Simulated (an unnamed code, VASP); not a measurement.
# HfS2: VASP beside the unnamed code, part 2 of 2

Aim: how closely do two programs agree when they are given the same cell, functional and k mesh?

VASP 6.6.1 and the unnamed code.

So far: Set-up; VASP: single point, HSE06.

### Step 3. The unnamed code: single point, HSE06

Level of this step: the unnamed code beside VASP: Kohn-Sham DFT, plane waves, HSE06 (unnamed code).

The unnamed code runs on its default PAW (the set named soft_2) files.

The same cell, functional, mesh and smearing now go to the unnamed code, which takes its cutoff from its data sets.

File input.yaml:

```yaml
crystal:
  lattice:
    - [3.5653644711, 0.0, 0.0]
    - [-1.7826822356, 3.0876962057, 0.0]
    - [0.0, 0.0, 5.9319448761]
  atoms:
    - { symbol: Hf, position: [0.0, 0.0, 0.0] }
    - { symbol: S, position: [0.3333333333, 0.6666666667, 0.23604795] }
    - { symbol: S, position: [0.6666666667, 0.3333333333, 0.76395205] }
hamiltonian:
  xc: { exchange: pbe, correlation: pbe, exx: { coeff: 0.25, omega: 0.2 } }
  pseudopotentials: { kind: paw }
kpoints:
  mp_grid: { grid: [4, 4, 3] }
scf:
  occupations: { method: gaussian, width: 0.05 }
  n_extra_bands: 4
output:
  forces: true
  stress: true
  eigenvalues: true
  write_density: true
  write_potential: true
  elf: true
  volumetric_format: npy
```

Run with:

```
dft run input.yaml --threads 4 --pin off --max-ram 9216MiB --backend cpu --events-out ev --progress --plain --runs-dir out
```

Numbers of over 12 decimals in the logs are rounded to 6 here.

The program printed:

```text
Warning: output.stress: scf.convergence.dr2_threshold = 1e-7 eV (the SCF's general default) is looser than the 3e-10 eV advised for a printed stress (1e-10 eV for each atom of the cell: 3). What an SCF threshold leaves in a stress goes as its square root, and in the free energy as the threshold itself, and one threshold admits the most on a small cell: [figures from the program's tests cut] Set scf.convergence.dr2_threshold to 3e-10 eV or tighter. The threshold is an SCF's pass mark: one that does not reach it within its budget of iterations ends unconverged, or closes short of it on a stop that the run arms, and scf.convergence.dr2_threshold's page says what that costs each kind of run
Warning: output.stress: scf.exx.energy_threshold = 1e-6 eV is looser than the 3e-8 eV advised for a stress under a hybrid functional (1e-8 eV for each atom of the cell: 3). Every SCF of the exchange loop can meet its threshold on dr2 while the loop round them stops early: no threshold on dr2 bounds what that leaves in the stress. Set scf.exx.energy_threshold to 3e-8 eV or tighter. The threshold is the loop's pass mark: a loop that does not reach it within its budget of cycles ends unconverged, and scf.exx.energy_threshold's page has the law
scf.n_extra_bands = 4 over 19 filled bands (N_el = 38.0): the run solves 23 bands
Engine: dft, aarch64-unknown-linux-gnu
Pseudopotentials: kind: paw
Pseudopotential: Hf, paw, valence charge 26, recommended cutoff 420 eV (normal), Hf.paw
Pseudopotential: S, paw, valence charge 6, recommended cutoff 420 eV (normal), S.paw
Functional definition: unnamed
  parameter a_1 = 0.25
  parameter omega_1 = 0.2/angstrom
  exchange = pbe_x + (-a_1)*pbe_x_sr(omega_1) + a_1*exact_x_sr(omega_1)
  correlation = pbe_c
Crystal: 3 atoms, lattice volume = 65.303 Å³
Basis set: ecut = 420 eV, 1285 PW (Γ), exchange–correlation on 48×48×80 points (8 copies of the dense FFT grid, shifted against one another)
Bands: 23, of which v1, the nominal top of the filled ones, is band 19 counted from 1 (18 counted from 0)
Symmetry: 12 space group operations
Space group: P-3m1 (ITA 164), of the structure as read, at distance tolerance 4.0e-5 Å
k-points: 9 of 48
Non-local potential: Hf, projectors of the file, l = 0: 3, l = 1: 2, l = 2: 2, l = 3: 3
Non-local potential: S, projectors of the file, l = 0: 2, l = 1: 2, l = 2: 2
PAW form: soft (Blöchl's): semilocal exchange-correlation on the pseudo side does not see the compensation charge
PAW frozen core: Hf, regenerated for the run's functional, and the local potential with it (the file was generated under x = pbe(κ = 0.804, μ = 0.219515), c = pbe(β = 0.066725))
PAW frozen core: S, regenerated for the run's functional, and the local potential with it (the file was generated under x = pbe(κ = 0.804, μ = 0.219515), c = pbe(β = 0.066725))
PAW one-centre angular grid: Hf, 590 points (default); XC on 64 Gauss nodes
PAW one-centre angular grid: S, 110 points (default); XC on 64 Gauss nodes
Initial density: superposition of atomic densities (neutral atoms: chi_scale 0, normalization atom), corrected by the library's trained network
Initial wavefunctions: pseudopotential atomic-orbital guess
Functional: x = pbe(κ = 0.804, μ = 0.219515), c = pbe(β = 0.066725), warm-up for x = pbe(κ = 0.804, μ = 0.219515) + 0.25 (exact − pbe) at short range (hse, ω = 0.2 Å⁻¹), c = pbe(β = 0.066725)
SCF iter   1: F=—  HF=-17529.965600 eV  |F-HF|=—  |Δ(HF+E_count)|=         —  Δρ=1.87e-3  dr2=2.00e-3  ethr=1.77e-3  ⟨swp⟩=7.0  Hψ=857  notcnv=0
preconditioner: auto → none  [insulator: Δε(μ)=1.160 eV  Ē_g=11.859 eV  σ=0.050 eV  W_gap=1.00  n_scr=22 (ndim 8)  ℏωp=25.2 eV  f_vac=0.094  D(μ)=0.00/eV (n_scr^D=0)]
SCF iter   2: F=—  HF=-17529.964970 eV  |F-HF|=—  |Δ(HF+E_count)|=   6.30e-4  Δρ=9.17e-4  dr2=5.82e-4  ethr=5.26e-6  ⟨swp⟩=4.3  Hψ=682  notcnv=0  defer=2
SCF iter   3: F=—  HF=-17529.965080 eV  |F-HF|=—  |Δ(HF+E_count)|=   1.10e-4  Δρ=4.80e-4  dr2=2.57e-4  ethr=1.53e-6  ⟨swp⟩=4.1  Hψ=448  notcnv=0  defer=1
iter 4 solved again at ethr=5.96e-8 eV; its pass at ethr=6.76e-7 eV (dr2=2.27e-5 eV) is discarded
SCF iter   4: F=-17529.965175 eV  HF=-17529.965150 eV  |F-HF|=2.51e-5  |Δ(HF+E_count)|=   7.04e-5  Δρ=2.43e-4  dr2=2.35e-5  ethr=5.96e-8  ⟨swp⟩=2.6  Hψ=823  notcnv=0
SCF 1 stopped early in 4 iterations: F = -17529.965175 eV  dr2 = 2.35e-5
  greatest PAW one-centre occupation: 0.998 electrons in one spin orbital (limit 2), on the Hf atom at site 0 (counted from 0), in its partial waves of l = 0
Initial density: handed on by an earlier stage of this run
Initial wavefunctions: those handed on with the density
Functional: x = pbe(κ = 0.804, μ = 0.219515) + 0.25 (exact − pbe) at short range (hse, ω = 0.2 Å⁻¹), c = pbe(β = 0.066725)
Exchange kernel: α = 0.2500, screened, ω = 0.2000 Å⁻¹, Wigner–Seitz truncation, v(0) = 1096.5664 eV·Å³, q-mesh 4×4×3, nearest image of the exchange supercell L = 14.26 Å, pair-density grid 18×18×27, without the augmentation charges, whose exchange is taken in its separable form by FFT convolution over the k-point mesh (sized by the pseudopotential files, 24×24×40 at the most), smooth part of the exact exchange by density-matrix convolution
Frozen-core exchange: fock
[...]
SCF iter   5: F=—  HF=-17531.704523 eV  |F-HF|=—  |Δ(HF+E_count)|=   7.71e-4  Δρ=4.94e-4  dr2=1.41e-4  ethr=6.19e-7  ⟨swp⟩=4.0  Hψ=532  notcnv=0
SCF iter   6: F=—  HF=-17531.704340 eV  |F-HF|=—  |Δ(HF+E_count)|=   1.83e-4  Δρ=1.62e-4  dr2=3.24e-5  ethr=2.16e-7  ⟨swp⟩=4.0  Hψ=541  notcnv=0
SCF iter   7: F=—  HF=-17531.704561 eV  |F-HF|=—  |Δ(HF+E_count)|=   2.21e-4  Δρ=1.32e-4  dr2=1.89e-5  ethr=2.62e-8  ⟨swp⟩=4.9  Hψ=658  notcnv=0
SCF iter   8: F=-17531.704552 eV  HF=-17531.704552 eV  |F-HF|=3.18e-7  |Δ(HF+E_count)|=   8.39e-6  Δρ=1.97e-5  dr2=7.37e-7  ethr=2.62e-8  ⟨swp⟩=3.6  Hψ=517  notcnv=0
SCF 2 stopped early in 8 iterations: F = -17531.704552 eV  dr2 = 7.37e-7
  Residual-converged pass: ⟨swp⟩=4.0  Hψ=580  notcnv=0  max |occ|·‖R‖ = 6.5e-6 eV (tolerance 6.7e-6 eV)  dr2=7.38e-7  dr2_onsite=5.96e-8  max |Δocc| = 3.2e-183
  greatest PAW one-centre occupation: 1.002 electrons in one spin orbital (limit 2), on the Hf atom at site 0 (counted from 0), in its partial waves of l = 0
hybrid outer 1: dexx = +1.636e-2 eV, tail = 1.15e-3 eV
Exchange kernel: α = 0.2500, screened, ω = 0.2000 Å⁻¹, Wigner–Seitz truncation, v(0) = 1096.5664 eV·Å³, q-mesh 4×4×3, nearest image of the exchange supercell L = 14.26 Å, pair-density grid 18×18×27, without the augmentation charges, whose exchange is taken in its separable form by FFT convolution over the k-point mesh (sized by the pseudopotential files, 24×24×40 at the most), smooth part of the exact exchange by density-matrix convolution
Frozen-core exchange: fock
SCF iter   1: F=—  HF=-17531.704325 eV  |F-HF|=—  |Δ(HF+E_count)|=         —  Δρ=8.50e-5  dr2=6.12e-6  ethr=1.51e-5  ⟨swp⟩=2.2  Hψ=417  notcnv=0
preconditioner: auto → none  [insulator: Δε(μ)=2.015 eV  Ē_g=14.658 eV  σ=0.050 eV  W_gap=1.00  n_scr=22 (ndim 8)  ℏωp=25.2 eV  f_vac=0.094  D(μ)=0.00/eV (n_scr^D=0)]
SCF iter   2: F=—  HF=-17531.704325 eV  |F-HF|=—  |Δ(HF+E_count)|=   1.17e-7  Δρ=3.11e-5  dr2=5.88e-7  ethr=1.54e-8  ⟨swp⟩=3.9  Hψ=522  notcnv=0
SCF iter   3: F=—  HF=-17531.704326 eV  |F-HF|=—  |Δ(HF+E_count)|=   1.62e-6  Δρ=7.91e-6  dr2=5.63e-8  ethr=1.09e-9  ⟨swp⟩=4.1  Hψ=611  notcnv=0
SCF iter   4: F=—  HF=-17531.704326 eV  |F-HF|=—  |Δ(HF+E_count)|=   1.96e-8  Δρ=8.33e-7  dr2=3.25e-9  ethr=1.28e-10  ⟨swp⟩=3.2  Hψ=494  notcnv=0
SCF iter   5: F=-17531.704326 eV  HF=-17531.704326 eV  |F-HF|=1.76e-9  |Δ(HF+E_count)|=   3.03e-8  Δρ=1.34e-6  dr2=2.22e-9  ethr=1.10e-12 (applied; sched 1.00e-12)  ⟨swp⟩=5.0  Hψ=766  notcnv=0
SCF 3 converged in 5 iterations: F = -17531.704326 eV  dr2 = 2.22e-9
  Residual-converged pass: ⟨swp⟩=2.2  Hψ=375  notcnv=0  max |occ|·‖R‖ = 5.0e-7 eV (tolerance 5.4e-7 eV)  dr2=2.22e-9  dr2_onsite=1.17e-10  max |Δocc| = 7.6e-185
hybrid outer 2: dexx = +1.857e-6 eV, tail = 8.38e-8 eV, Δε = 7.25e-3 eV (about 2.49e-4 eV left of the loop's levels), ΔF = 1.50e-2 eV/Å (tail 2.40e-3)
Exchange kernel: α = 0.2500, screened, ω = 0.2000 Å⁻¹, Wigner–Seitz truncation, v(0) = 1096.5664 eV·Å³, q-mesh 4×4×3, nearest image of the exchange supercell L = 14.26 Å, pair-density grid 18×18×27, without the augmentation charges, whose exchange is taken in its separable form by FFT convolution over the k-point mesh (sized by the pseudopotential files, 24×24×40 at the most), smooth part of the exact exchange by density-matrix convolution
Frozen-core exchange: fock
SCF iter   1: F=—  HF=-17531.704326 eV  |F-HF|=—  |Δ(HF+E_count)|=         —  Δρ=3.58e-6  dr2=1.25e-8  ethr=1.10e-9  ⟨swp⟩=6.8  Hψ=530  notcnv=0
preconditioner: auto → none  [insulator: Δε(μ)=2.016 eV  Ē_g=14.658 eV  σ=0.050 eV  W_gap=1.00  n_scr=22 (ndim 8)  ℏωp=25.2 eV  f_vac=0.094  D(μ)=0.00/eV (n_scr^D=0)]
SCF iter   2: F=-17531.704326 eV  HF=-17531.704326 eV  |F-HF|=1.05e-9  |Δ(HF+E_count)|=   2.29e-9  Δρ=8.81e-7  dr2=1.48e-9  ethr=2.95e-11  ⟨swp⟩=3.0  Hψ=468  notcnv=0
SCF 4 converged in 2 iterations: F = -17531.704326 eV  dr2 = 1.48e-9
  Residual-converged pass: ⟨swp⟩=3.4  Hψ=572  notcnv=0  max |occ|·‖R‖ = 8.2e-7 eV (tolerance 8.4e-7 eV)  dr2=1.45e-9  dr2_onsite=1.12e-10  max |Δocc| = 9.1e-187
hybrid outer 3: dexx = +1.618e-9 eV, tail = 3.44e-9 eV, Δε = 1.24e-4 eV (about 3.66e-5 eV left of the loop's levels), ΔF = 1.27e-4 eV/Å (tail 5.77e-4)
hybrid SCF converged: 3 outer / 15 inner (+4 warm-up), last move |dexx| = 1.62e-9 eV, tail = 3.44e-9 eV
Stability not checked: this state was not tested for a lower state beside it, because the functional holds exact exchange (a hybrid, or Hartree-Fock), whose exchange loop this test does not read (fock_operator; see scf.lower_state_search)
Free energy (F): -17531.704326 eV
Frozen-core exchange: fock
Harris-Foulkes:  -17531.704326 eV  (|F-HF|=1.05e-9)
Internal energy: -17531.704326 eV  (E = F + TS)
E sigma→0 (E₀):  -17531.704326 eV
Fermi energy:    9.770295 eV
--- Per-component energies (eV) ---
  E_band       = -286.274841
  E_kinetic    = 635.145047
  E_local      = -8335.447235  (includes V_loc(G=0)·N_el)
  E_nonlocal   = -1201.498604
  E_hartree    = 3855.888982
  E_xc         = -393.039926
  E_vxc        = -351.201727  (∫ρ·V_xc dr)
  E_exx        = -138.763939  (= α·E_x^exact, valence–valence)
  E_paw        = -8079.537829  (= ΣΔE_a)
  E_vpaw       = 1532.476052  (= ΣTr[D̂ρ^β])
  E_aug_tail   = 0.000002  (compensation charges beyond the density's cutoff)
  E_ewald      = -3875.416770
  E_core_change = 0.965945  (= ΣΔE_core)
  E_smearing   = -0.000000  (= −TS)
  E_closure    = 0.000002  (closes the sum)
  Σ components = -17531.704326   (vs F -17531.704326, Δ=-3.64e-12)
--- Forces (eV/Å), atoms counted from 1 ---
  atom   1  Hf     0.00000000     0.00000000     0.00000000
  atom   2  S      0.00000000    -0.00000000     0.89204174
  atom   3  S     -0.00000000     0.00000000    -0.89204174
  max |Σ_I F_I| component: 1.11e-16 eV/Å
--- Stress (GPa, compression-positive) ---
        8.960510       0.000000      -0.000000
        0.000000       8.960510       0.000000
        0.000000       0.000000       7.400685
  P = ⅓ Tr σ = 8.4406 GPa (84.406 kbar)
--- Band table (eV; the first three rows and the last of 9) ---
  k-point 0: bands = [... 15 lower, 5.4712, 8.6994, 8.7631, 8.7631, 11.7380, 11.7380, 12.5829, 15.7062]
  k-point 1: bands = [... 15 lower, 5.4943, 7.3826, 8.6827, 8.6827, 11.7085, 11.7085, 12.9241, 15.9123]
  k-point 2: bands = [... 15 lower, 5.7740, 5.8075, 7.6452, 8.3563, 11.3620, 13.2305, 13.5237, 15.5518]
  k-point 8: bands = [... 15 lower, 5.5626, 6.1663, 6.4469, 7.3296, 12.3787, 12.8449, 14.1825, 15.4868]
```

Wall time 9.6 s (4 threads of Arm Neoverse V1, shared host); peak memory 0.76 GiB.

The column dr2 measures how far the density is from self-consistency, as an energy; F and HF (Harris–Foulkes) agree once it is small.

The run ends at a pressure of 8.44 GPa, with forces up to 0.89 eV/Å.

### Step 4. Differences

Known differences besides the potentials themselves: exact exchange at q = 0 is treated differently, which shows on coarse meshes; VASP keeps PBE cores, the unnamed code makes them for the functional; the data sets hold 38 valence electrons in the unnamed code (default PAW (the set named soft_2) files) and 24 in VASP; the cutoff is 420 eV in the unnamed code and 340 eV in VASP; VASP takes a coarser grid for exact exchange (PRECFOCK = Fast). Total energies have different zeros and are not compared.

The two programs side by side:

```csv
quantity,unnamed code,VASP,difference
gap on the k mesh (eV),2.016,2.001,+0.015
```

Forces (eV/Å; atoms numbered as in POSCAR):

```
atom       unnamed x, y, z          VASP x, y, z
 Hf1   0.000, 0.000, 0.000   0.000, 0.000, 0.000
  S2   0.000, 0.000, 0.892   0.000, 0.000, 0.809
  S3  0.000, 0.000, -0.892  0.000, 0.000, -0.809
```

The forces differ by 39 meV/Å r.m.s., which is 10.2 % of the r.m.s. force of 0.38 eV/Å (both taken over all components). A gap on the mesh is an upper bound, since the band edges may lie between its points; neither run holds spin-orbit coupling, which can move the band edges of a compound of Hf.

### Step 5. What the set-up changes

Further runs change the set-up of one program: the unnamed code's method, potentials or start, or VASP's data sets, cutoff or form of LDA. The table gives the unnamed code less VASP for each quantity, since a change that brings one quantity closer may part another.

```csv
run,r.m.s. force difference (meV/Å),gap on the k mesh (eV)
as above,39,0.015
cores kept as stored,36,0.018
The unnamed code's larger PAW set (cutoff 620 eV),41,0.0090
norm-conserving potentials (cutoff 789 eV),61,0.053
```

Wall times of the further runs, in the table's order: the unnamed code 8.5 s, the unnamed code 21 s and the unnamed code 9.7 s, on 4 threads of Arm Neoverse V1, shared host.

### Step 6. Results

| Quantity | Value |
| --- | --- |
| r.m.s. force difference (single point, HSE06) | 10 % of the r.m.s. force |

**Reading.** The r.m.s. force difference is 10 % of the r.m.s. force (single point, HSE06), beyond the 3 % picked in this series as the mark of a large difference. Single point, HSE06, the unnamed code's larger PAW set (cutoff 620 eV): the difference in gap on the k mesh goes from 0.015 to 0.0090 eV. Single point, HSE06, norm-conserving potentials (cutoff 789 eV): r.m.s. force difference goes from 39 to 61 meV/Å; the difference in gap on the k mesh goes from 0.015 to 0.053 eV. Such differences can come from data sets, numerical settings and the points named under the comparisons, not from the functional's error against experiment.

[Lines on the potential files, build, host, timing and source positions are cut from VASP's logs without a mark.]

[Logs are printed without paths, hosts, clocks, repeated set-up lines and the standing remarks that a program may print on its own settings, such as how far it seeks lower states.]

[Hosts, paths, dates, database ids (printed as entryN), source tags and the programs' standing remarks are cut or masked in the printed files.]
